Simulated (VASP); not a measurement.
# Si (P6_3/mmc) in VASP: settings compared, part 2 of 2

VASP 6.6.1.

## 3. Single point, PBE

Contents of INCAR:

```
SYSTEM = Si
PREC = Accurate ; ENCUT = 520
EDIFF = 1E-6 ; ISMEAR = 0
SIGMA = 0.05 ; LREAL = .False.
LASPH = .True. ; NELM = 60
ALGO = Normal ; ISIF = 2
LWAVE = .False. ; LCHARG = .True.
GGA = PE ; LELF = .True.
LVHAR = .True. ; NELECT = 31.8
NBANDS = 26
```

Contents of KPOINTS:

```
regular mesh
0
Gamma
  12 12 4
  0 0 0
```

Contents of POSCAR:

```
Si
1.0
    3.7948000000      0.0000000000      0.0000000000
   -1.8974000000      3.2863932023      0.0000000000
    0.0000000000      0.0000000000     12.7099000000
Si
8
Direct
    0.0000000000      0.0000000000      0.4062000000
    0.0000000000      0.0000000000      0.9062000000
    0.0000000000      0.0000000000      0.0938000000
    0.0000000000      0.0000000000      0.5938000000
    0.3333333333      0.6666666667      0.3437000000
    0.6666666667      0.3333333333      0.8437000000
    0.3333333333      0.6666666667      0.1563000000
    0.6666666667      0.3333333333      0.6563000000
```

Potentials or basis: VASP PAW PBE potentials, release 64 (Si).

On the command line:

```sh
> cat potpaw_PBE.64/Si/POTCAR > POTCAR
> mpirun -np 1 vasp_std > vasp.out
```

OUTCAR:

```text
SYSTEM = Si
   PREC = Accurate
   ENCUT = 520
   EDIFF = 1E-6
   ISMEAR = 0
   LREAL = .False.
   LASPH = .True.
   NELM = 60
   ISIF = 2
   GGA = PE
   NELECT = 31.8

 ion  position               nearest neighbor table
   1  0.000  0.000  0.406-   5 2.33   5 2.33   5 2.33   4 2.38
   2  0.000  0.000  0.906-   6 2.33   6 2.33   6 2.33   3 2.38
   3  0.000  0.000  0.094-   7 2.33   7 2.33   7 2.33   2 2.38
   4  0.000  0.000  0.594-   8 2.33   8 2.33   8 2.33   1 2.38
   5  0.333  0.667  0.344-   1 2.33   1 2.33   1 2.33   7 2.38
   6  0.667  0.333  0.844-   2 2.33   2 2.33   2 2.33   8 2.38
   7  0.333  0.667  0.156-   3 2.33   3 2.33   3 2.33   5 2.38
   8  0.667  0.333  0.656-   4 2.33   4 2.33   4 2.33   6 2.38

  LATTYP: Found a hexagonal cell.
 ALAT       =     3.7948000000
 C/A-ratio  =     3.3492937704

  Lattice vectors:

 A1 = (   3.7948000000,   0.0000000000,   0.0000000000)
 A2 = (  -1.8974000000,   3.2863932023,   0.0000000000)
 A3 = (   0.0000000000,   0.0000000000,  12.7099000000)

Analysis of symmetry for initial positions (statically):
=====================================================================
 Subroutine PRICEL returns:
 Original cell was already a primitive cell.

 Routine SETGRP: Setting up the symmetry group for a
 hexagonal supercell.

 Subroutine GETGRP returns: Found 24 space group operations
 (whereof 12 operations were pure point group operations)
 out of a pool of 24 trial point group operations.

The static configuration has the point symmetry D_3d.
 The point group associated with its full space group is D_6h.

Analysis of symmetry for dynamics (positions and initial velocities):
=====================================================================
 Subroutine PRICEL returns:
 Original cell was already a primitive cell.

[... 136 lines left out ...]
   EFERMI_NEDOS =   21; number of points for ismear=-14 and -15
   IALGO  =     38    algorithm
   IMIX   =      4    mixing-type and parameters
     AMIX     =   0.40;   BMIX     =  1.00
     AMIX_MAG =   1.60;   BMIX_MAG =  1.00
  volume/ion in A,a.u.               =      19.81       133.71
  Fermi-wavevector in a.u.,A,eV,Ry     =   0.958371  1.811059 12.496612  0.918475
  Thomas-Fermi vector in A             =   2.087472
   LORBIT       =      0    0 simple, 1 ext, 2 COOP (PROOUT), +10 PAW based schemes
   GGA     = PE    functional components
   LHFCALC =     F    Hartree Fock is set to
   AEXX    =    0.0000 exact exchange contribution
   IVDW    =     0    specifies the selected vdW correction
   LEPSILON=     F    determine dielectric tensor
   LRPA    =     F    only Hartree local field effects (RPA)
 non-spin polarized calculation
 Gauss-broadening in eV      SIGMA  =   0.05
  energy-cutoff  :      520.00
  volume of cell :      158.51
 maximum number of plane-waves:      4292
   NGX = 15   NGY = 15   NGZ = 47

 number of electron      31.8000001 magnetization

 Free energy of the ion-electron system (eV)
  ---------------------------------------------------
  ext. energy  EPLUGINS =         0.00000000
  ---------------------------------------------------
  free energy    TOTEN  =       -44.45104882 eV

  energy without entropy =      -44.44962969  energy(sigma->0) =      -44.45033926

 E-fermi :   5.5800     XC(G=0):  -9.4300

 val. band max:        5.5472653728   @ k =   0.0833   0.0833   0.0000
 cond. band min:       5.5931931751   @ k =   0.0833   0.0833   0.0000
 fundamental gap:      0.0459278023
 Fermi energy:         5.5799958564

 k-point     1 :       0.0000    0.0000    0.0000
  band No.  band energies     occupation
      1      -6.1084      2.00000
      2      -5.3520      2.00000
      3      -5.3239      2.00000
      4      -3.9096      2.00000
      5      -1.0406      2.00000
      6       1.8710      2.00000
[... 685 lines left out ...]
     25      10.9096      0.00000
     26      11.0251      0.00000

 [... further k-points ...]
[... 5 lines left out ...]
  --------------------------------------------------------------------------------------
  -------------------------------------------------------------------------------------
  Total        2.2418751      2.2418751     -1.9657529      0.0000000     -0.0000000      0.0000000
  in kB       22.6606021     22.6606021    -19.8695923      0.0000000     -0.0000000      0.0000000
  external PRESSURE =       8.4838706 kB  Pullay stress =       0.0000000 kB

 VOLUME and BASIS-vectors are now :
 -----------------------------------------------------------------------------
  energy-cutoff  :      520.00
  volume of cell :      158.51
      direct lattice vectors                 reciprocal lattice vectors
     3.794800000  0.000000000  0.000000000     0.263518499  0.152142476  0.000000000
    -1.897400000  3.286393202  0.000000000     0.000000000  0.304284953  0.000000000
     0.000000000  0.000000000 12.709900000     0.000000000  0.000000000  0.078678825

 POSITION                                       TOTAL-FORCE (eV/Angst)
 -----------------------------------------------------------------------------------
      0.00000      0.00000      5.16276         0.000000      0.000000      0.385349
      0.00000      0.00000     11.51771        -0.000000      0.000000      0.385349
      0.00000      0.00000      1.19219         0.000000      0.000000     -0.385349
      0.00000      0.00000      7.54714        -0.000000     -0.000000     -0.385349
     -0.00000      2.19093      4.36839        -0.000000      0.000000     -0.220773
      1.89740      1.09546     10.72334         0.000000     -0.000000     -0.220773
     -0.00000      2.19093      1.98656        -0.000000      0.000000      0.220773
      1.89740      1.09546      8.34151         0.000000     -0.000000      0.220773
 -----------------------------------------------------------------------------------
    total drift:                                0.000000      0.000000     -0.000000

  FREE ENERGIE OF THE ION-ELECTRON SYSTEM (eV)
  ---------------------------------------------------
  free  energy   TOTEN  =       -44.4510488180 eV

  energy  without entropy=      -44.4496296945  energy(sigma->0) =      -44.45033926
```

Run time: 79 s. Hardware: 1 thread of Intel Xeon 6975P-C (Granite Rapids), shared host; peak memory 0.33 GiB.

What came out:

```
Free energy   : -44.4510 eV
Largest force : 0.385 eV/Å
```

Forces on the atoms (eV/Å):
```
Si   0.000  0.000  0.385
Si   0.000  0.000  0.385
Si   0.000  0.000 -0.385
Si   0.000  0.000 -0.385
Si   0.000  0.000 -0.221
Si   0.000  0.000 -0.221
Si   0.000  0.000  0.221
Si   0.000  0.000  0.221
```

Caveat: the cell carries a net charge on a neutralising background, which shifts energy and pressure; the cell is charged against a uniform background, so pressure and absolute levels hang on convention.

## 4. Single point, PBE

Contents of INCAR:

```
SYSTEM = Si
ALGO = Normal ; EDIFF = 1E-6
ENCUT = 520 ; GGA = PE
ISIF = 2 ; ISMEAR = 0
LASPH = .TRUE. ; LCHARG = .TRUE.
LELF = .TRUE. ; LREAL = .FALSE.
LVHAR = .TRUE. ; LWAVE = .FALSE.
NBANDS = 26 ; NELECT = 32.2
NELM = 80 ; PREC = Accurate
SIGMA = 0.05
```

Contents of KPOINTS:

```
k-points
0
G
  12 12 4
  0 0 0
```

POSCAR is that of step 3.

On the command line:

```sh
> cat potpaw_PBE.64/Si/POTCAR > POTCAR
> mpirun -np 1 vasp_std > vasp.out
```

Run time: 77 s. Hardware: 1 thread of Intel Xeon 6975P-C (Granite Rapids), shared host; peak memory 0.34 GiB.

It converged, with:

- Free energy: -41.9500 eV
- Largest force: 0.280 eV/Å

Forces in eV/Å, atoms in the order of the input:
```
Si   0.000  0.000  0.280
Si   0.000  0.000  0.280
Si   0.000  0.000 -0.280
Si   0.000  0.000 -0.280
Si   0.000  0.000 -0.160
Si   0.000  0.000 -0.160
Si   0.000  0.000  0.160
Si   0.000  0.000  0.160
```

Levels at points of the mesh, in eV from the Fermi level:
```tsv
k point	band 12	band 13	band 14	band 15	band 16	band 17	band 18	band 19	band 20	band 21
(0.00, 0.00, 0.00)	-1.50	-1.50	-1.01	-0.81	-0.81	0.69	1.11	1.38	1.51	1.58
(0.50, 0.00, 0.00)	-3.12	-3.10	-3.10	-2.59	-2.17	-0.22	-0.14	0.24	0.63	0.67
(0.00, 0.00, 0.50)	-1.96	-1.09	-1.09	-1.09	-1.09	0.84	0.84	1.82	1.82	1.88
(0.50, 0.00, 0.50)	-3.57	-3.32	-3.32	-2.51	-2.51	-0.03	-0.03	1.08	1.08	1.27
```

Caveat: the cell carries a net charge on a neutralising background, which shifts energy and pressure; the cell is charged against a uniform background, so pressure and absolute levels hang on convention.

## 5. Single point, PBE

This run uses another cell than the first one, of 18.62 Å³/atom, 0.940 times its volume.

Contents of INCAR:

```
SYSTEM = Si
PREC = Accurate ; ENCUT = 520
EDIFF = 1E-7 ; ISMEAR = 0
SIGMA = 0.05 ; LREAL = .FALSE.
LASPH = .TRUE. ; NELM = 100
ALGO = Normal ; ISIF = 2
LWAVE = .FALSE. ; LCHARG = .FALSE.
GGA = PE ; NBANDS = 26
```

Contents of KPOINTS:

```
Automatic mesh
0
G
  12 12 4
  0 0 0
```

Edit POSCAR of step 4 so:

```diff
@@ -2,5 +2,5 @@
 1.0
-    3.7948000000      0.0000000000      0.0000000000
-   -1.8974000000      3.2863932023      0.0000000000
-    0.0000000000      0.0000000000     12.7099000000
+    3.7173333654      0.0000000000      0.0000000000
+   -1.8586666827      3.2193051288      0.0000000000
+    0.0000000000      0.0000000000     12.4504414832
 Si
```

On the command line:

```sh
> cat potpaw_PBE.64/Si/POTCAR > POTCAR
> mpirun -np 1 vasp_std > vasp.out
```

Run time: 80 s. Hardware: 1 thread of Intel Xeon 6975P-C (Granite Rapids), shared host; peak memory 0.33 GiB.

Results (log left out):

| Item | Value |
| --- | --- |
| Free energy | -42.9249 eV |
| Pressure | 10.0 GPa |
| Largest force | 0.429 eV/Å |
| Band gap on the k mesh | 0.47 eV, indirect (least direct gap 1.71 eV) |

Forces on the atoms (eV/Å):
```
Si   0.000  0.000  0.429
Si   0.000  0.000  0.429
Si   0.000  0.000 -0.429
Si   0.000  0.000 -0.429
Si   0.000  0.000 -0.227
Si   0.000  0.000 -0.227
Si   0.000  0.000  0.227
Si   0.000  0.000  0.227
```

Stress tensor (GPa, compression positive):
```
11.73  0.00  0.00
 0.00 11.73  0.00
 0.00  0.00  6.53
```

Levels at points of the mesh, in eV from the valence-band top:
| k point | band 12 | band 13 | band 14 | band 15 | band 16 | band 17 | band 18 | band 19 | band 20 | band 21 |
| --- | --- | --- | --- | --- | --- | --- | --- | --- | --- | --- |
| (0.00, 0.00, 0.00) | -0.73 | -0.73 | -0.23 | 0.00 | 0.00 | 1.71 | 2.10 | 2.23 | 2.39 | 2.39 |
| (0.50, 0.00, 0.00) | -2.45 | -2.43 | -2.41 | -1.89 | -1.44 | 0.47 | 0.62 | 1.11 | 1.36 | 1.38 |
| (0.00, 0.00, 0.50) | -1.22 | -0.30 | -0.30 | -0.30 | -0.30 | 1.84 | 1.84 | 2.69 | 2.69 | 2.69 |
| (0.50, 0.00, 0.50) | -2.92 | -2.67 | -2.67 | -1.80 | -1.80 | 0.67 | 0.67 | 1.87 | 1.87 | 2.13 |

A k mesh can miss the band edges.
